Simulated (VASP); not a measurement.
# RbLuSe2 (R-3m) in VASP: single point with r2SCAN

Aim: the single point of RbLuSe2 with r2SCAN.

Everything below comes from runs of VASP 6.6.1. Logs are shortened: lines on timing, memory, paths and dates and some standing lists are left out, and cuts for length are marked.

## 1. The cell of the first run

It takes space group R-3m (No. 166, trigonal). Conventional cell: a = 4.129 Å, b = 4.129 Å, c = 23.614 Å, α = 90.00°, β = 90.00°, γ = 120.00°. Within 4.4 Å of Rb (site symmetry -3m) lie 6 Se at 3.38 Å and 6 Rb at 4.13 Å. Lu (site symmetry -3m) has 6 Se at 2.84 Å within 3.7 Å. Se (site symmetry 3m) has 3 Lu at 2.84 Å and 3 Rb at 3.38 Å within 3.7 Å.

## 2. Single point, r2SCAN

The input, POSCAR:

```
RbLuSe2
1.0
    2.0647000000      1.1920550000      7.8713330000
   -2.0647000000      1.1920550000      7.8713330000
    0.0000000000     -2.3841100000      7.8713330000
Rb Lu Se
1 1 2
Direct
    0.0000000000      0.0000000000      0.0000000000
    0.5000000000      0.5000000000      0.5000000000
    0.2317900000      0.2317900000      0.2317900000
    0.7682100000      0.7682100000      0.7682100000
```

The input, INCAR.step1:

```
ALGO = Normal
EDIFF = 1E-4
ENCUT = 520
GGA = PE
ISMEAR = 0
LASPH = T
LCHARG = F
LREAL = F
LWAVE = T
NBANDS = 31
NELM = 60
PREC = Accurate
SIGMA = 0.01
```

The input, INCAR.step2:

```
ALGO = Normal
EDIFF = 1E-6
ENCUT = 520
ISIF = 2
ISMEAR = 0
ISTART = 1
LASPH = T
LCHARG = T
LELF = T
LMIXTAU = T
LREAL = F
LVHAR = T
LWAVE = F
METAGGA = R2SCAN
NBANDS = 31
NELM = 60
PREC = Accurate
SIGMA = 0.01
```

The input, KPOINTS:

```
k-points
0
Gamma
  5 5 5
```

Potentials or basis: VASP PAW PBE potentials, release 64 (Rb_sv, Lu, Se).

On the command line:

```
$ cat potpaw_PBE.64/Rb_sv/POTCAR potpaw_PBE.64/Lu/POTCAR potpaw_PBE.64/Se/POTCAR > POTCAR
$ cp INCAR.step1 INCAR
$ mpirun -np 1 vasp_std > vasp.out
$ cp INCAR.step2 INCAR
$ mpirun -np 1 vasp_std > vasp.out
```

OUTCAR:

```text
EDIFF = 1E-6
   ENCUT = 520
   ISIF = 2
   ISMEAR = 0
   ISTART = 1
   LASPH = T
   LREAL = F
   METAGGA = R2SCAN
   NELM = 60
   PREC = Accurate

 ion  position               nearest neighbor table
   1  0.000  0.000  0.000-   4 3.38   3 3.38   4 3.38   4 3.38   3 3.38   3 3.38   2 4.60   2 4.60
                             2 4.60   2 4.60   2 4.60   2 4.60
   2  0.500  0.500  0.500-   3 2.84   4 2.84   3 2.84   3 2.84   4 2.84   4 2.84   1 4.60   1 4.60
                             1 4.60   1 4.60   1 4.60   1 4.60
   3  0.232  0.232  0.232-   2 2.84   2 2.84   2 2.84   1 3.38   1 3.38   1 3.38
   4  0.768  0.768  0.768-   2 2.84   2 2.84   2 2.84   1 3.38   1 3.38   1 3.38

  LATTYP: Found a trigonal (rhomboedric) cell.
 ALAT       =     8.2244674241
 COS(alpha) =     0.8739542108

  Lattice vectors:

 A1 = (   2.0647000000,   1.1920550000,   7.8713330000)
 A2 = (  -2.0647000000,   1.1920550000,   7.8713330000)
 A3 = (   0.0000000000,  -2.3841100000,   7.8713330000)

Analysis of symmetry for initial positions (statically):
=====================================================================
 Subroutine PRICEL returns:
 Original cell was already a primitive cell.

 Routine SETGRP: Setting up the symmetry group for a
 trigonal (rhombohedral) supercell.

 Subroutine GETGRP returns: Found 12 space group operations
 (whereof 12 operations were pure point group operations)
 out of a pool of 12 trial point group operations.

The static configuration has the point symmetry D_3d.

Analysis of symmetry for dynamics (positions and initial velocities):
=====================================================================
 Subroutine PRICEL returns:
 Original cell was already a primitive cell.

 Routine SETGRP: Setting up the symmetry group for a
 trigonal (rhombohedral) supercell.

 Subroutine GETGRP returns: Found 12 space group operations
 (whereof 12 operations were pure point group operations)
 out of a pool of 12 trial point group operations.

The dynamic configuration has the point symmetry D_3d.

 Subroutine INISYM returns: Found 12 space group operations
 (whereof 12 operations are pure point group operations),
 and found     1 'primitive' translations

----------------------------------------------------------------------------------------
[... 88 lines left out ...]
   LASPH  =      T    aspherical Exc in radial PAW
   ENCUT  =  520.0 eV  38.22 Ry    6.18 a.u.  15.29 15.29 15.29*2*pi/ulx,y,z
   NELM   =     60;   NELMIN=  2; NELMDL=  0     # of ELM steps
   EDIFF  = 0.1E-05   stopping-criterion for ELM
   LREAL  =      F    real-space projection
   EDIFFG = 0.1E-04   stopping-criterion for IOM
   NSW    =      0    number of steps for IOM
   IBRION =     -1    ionic relax: 0-MD 1-quasi-New 2-CG
   NFREE  =      0    steps in history (QN), initial steepest desc. (CG)
   ISIF   =      2    stress and relaxation
   ISYM   =      2    0-nonsym 1-usesym 2-fastsym
   POTIM  = 0.5000    time-step for ionic-motion
   TEBEG  =    0.0;   TEEND  =   0.0 temperature during run
   PSTRESS=    0.0 pullay stress
   NELECT =      46.0000    total number of electrons
   NUPDOWN=      -1.0000    fix difference up-down
   EMIN   =  10.00;   EMAX   =-10.00  energy-range for DOS
   EFERMI =   0.00;   METHOD = LEGACY
   ISMEAR =     0;   SIGMA  =   0.01  broadening in eV -4-tet -1-fermi 0-gaus
   EFERMI_NEDOS =   21; number of points for ismear=-14 and -15
   IALGO  =     38    algorithm
   IMIX   =      4    mixing-type and parameters
     AMIX     =   0.40;   BMIX     =  1.00
     AMIX_MAG =   1.60;   BMIX_MAG =  1.00
  volume/ion in A,a.u.               =      29.06       196.11
  Fermi-wavevector in a.u.,A,eV,Ry     =   1.201923  2.271304 19.655221  1.444618
  Thomas-Fermi vector in A             =   2.337718
   LORBIT       =      0    0 simple, 1 ext, 2 COOP (PROOUT), +10 PAW based schemes
   METAGGA = R2SCAN    functional components
   LHFCALC =     F    Hartree Fock is set to
   AEXX    =    0.0000 exact exchange contribution
   IVDW    =     0    specifies the selected vdW correction
   LEPSILON=     F    determine dielectric tensor
   LRPA    =     F    only Hartree local field effects (RPA)
 non-spin polarized calculation
 Gauss-broadening in eV      SIGMA  =   0.01
  energy-cutoff  :      520.00
  volume of cell :      116.24
 maximum number of plane-waves:      3179
 NGX is ok and might be reduce to    64
   NGX = 31   NGY = 31   NGZ = 31

 number of electron      45.9999998 magnetization

 Free energy of the ion-electron system (eV)
  ---------------------------------------------------
  ext. energy  EPLUGINS =         0.00000000
  ---------------------------------------------------
  free energy    TOTEN  =       -88.44546024 eV

  energy without entropy =      -88.44546024  energy(sigma->0) =      -88.44546024

 E-fermi :   1.5531     XC(G=0):  -9.5708

 val. band max:        1.3446361263   @ k =   0.0000   0.0000   0.0000
 cond. band min:       3.7534374256   @ k =  -0.4000  -0.4000   0.2000
 fundamental gap:      2.4088012994
 Fermi energy:         1.5531386637

 k-point     1 :       0.0000    0.0000    0.0000
  band No.  band energies     occupation
      1     -55.8393      2.00000
      2     -25.8760      2.00000
      3     -25.8338      2.00000
      4     -25.7975      2.00000
      5     -25.7975      2.00000
      6     -11.1709      2.00000
[... 635 lines left out ...]
     30       7.4778      0.00000
     31       8.1585      0.00000

------------------------ aborting loop because EDIFF is reached ----------------------------------------

  FORCE on cell =-STRESS in cart. coord.  units (eV):
  Direction    XX          YY          ZZ          XY          YZ          ZX
  --------------------------------------------------------------------------------------
  -------------------------------------------------------------------------------------
  Total        0.3965736      0.3965735      0.5071908      0.0000000      0.0000000      0.0000000
  in kB        5.4661502      5.4661492      6.9908374      0.0000000      0.0000000      0.0000000
  external PRESSURE =       5.9743789 kB  Pullay stress =       0.0000000 kB

 VOLUME and BASIS-vectors are now :
 -----------------------------------------------------------------------------
  energy-cutoff  :      520.00
  volume of cell :      116.24
      direct lattice vectors                 reciprocal lattice vectors
     2.064700000  1.192055000  7.871333000     0.242165932  0.139814578  0.042347762
    -2.064700000  1.192055000  7.871333000    -0.242165932  0.139814578  0.042347762
     0.000000000 -2.384110000  7.871333000     0.000000000 -0.279629156  0.042347762

 POSITION                                       TOTAL-FORCE (eV/Angst)
 -----------------------------------------------------------------------------------
      0.00000      0.00000      0.00000        -0.000000      0.000000      0.000000
      0.00000      0.00000     11.80700         0.000000      0.000000      0.000000
      0.00000      0.00000      5.47349        -0.000000     -0.000000     -0.083262
      0.00000      0.00000     18.14051        -0.000000      0.000000      0.083262
 -----------------------------------------------------------------------------------
    total drift:                               -0.000000      0.000000     -0.000000

  FREE ENERGIE OF THE ION-ELECTRON SYSTEM (eV)
  ---------------------------------------------------
  free  energy   TOTEN  =       -88.4454602375 eV

  energy  without entropy=      -88.4454602375  energy(sigma->0) =      -88.44546024
```

OSZICAR.step1:

```text
N       E                     dE             d eps       ncg     rms          rms(c)
DAV:   1     0.344909840662E+03    0.34491E+03   -0.18924E+04  1656   0.376E+03
DAV:   2     0.252289670700E+02   -0.31968E+03   -0.30052E+03  1477   0.636E+02
DAV:   3    -0.166291418241E+02   -0.41858E+02   -0.40762E+02  1500   0.123E+02
DAV:   4    -0.199189467678E+02   -0.32898E+01   -0.32665E+01  2061   0.312E+01
DAV:   5    -0.199977345832E+02   -0.78788E-01   -0.78705E-01  1581   0.386E+00    0.758E+00
DAV:   6    -0.192109825331E+02    0.78675E+00   -0.14514E+00  2000   0.358E+01    0.441E+00
DAV:   7    -0.191425898903E+02    0.68393E-01   -0.10284E+00  1575   0.477E+00    0.182E+00
DAV:   8    -0.191470282884E+02   -0.44384E-02   -0.11034E-01  1709   0.357E+00    0.504E-01
DAV:   9    -0.191488467481E+02   -0.18185E-02   -0.98238E-03  1633   0.132E+00    0.164E-01
DAV:  10    -0.191496938333E+02   -0.84709E-03   -0.22578E-03  1635   0.228E-01    0.998E-02
DAV:  11    -0.191500056350E+02   -0.31180E-03   -0.36560E-04  1233   0.142E-01    0.284E-02
DAV:  12    -0.191500415146E+02   -0.35880E-04   -0.96562E-05  1096   0.762E-02
   1 F= -.19150042E+02 E0= -.19150042E+02  d E =-.812071E-30
```

Wall time 16 min (1 thread of Intel Xeon Platinum 8259CL at 2.50GHz (Skylake/Cascade Lake), shared host); peak memory 0.69 GiB.

What came out:

| Property | Result |
| --- | --- |
| Free energy | -88.4455 eV |
| Pressure | 0.6 GPa |
| Largest force | 0.083 eV/Å |
| Band gap on the k mesh | 2.41 eV (least direct gap 3.26 eV) |

Forces in eV/Å, atoms in the order of the input:
```
Rb   0.000  0.000  0.000
Lu   0.000  0.000  0.000
Se   0.000  0.000 -0.083
Se   0.000  0.000  0.083
```

Levels at points of the mesh, in eV from the valence-band top:
```csv
k point,band 20,band 21,band 22,band 23,band 24,band 25,band 26,band 27
"(0.00, 0.00, 0.00)",-1.67,-0.34,0.00,0.00,3.26,3.64,3.69,3.69
```

Caveat: the PAW data sets were made with another functional, which shifts forces and pressure a little; spin-orbit coupling is left out, which moves the levels of the heavy elements. A k mesh can miss the band edges.
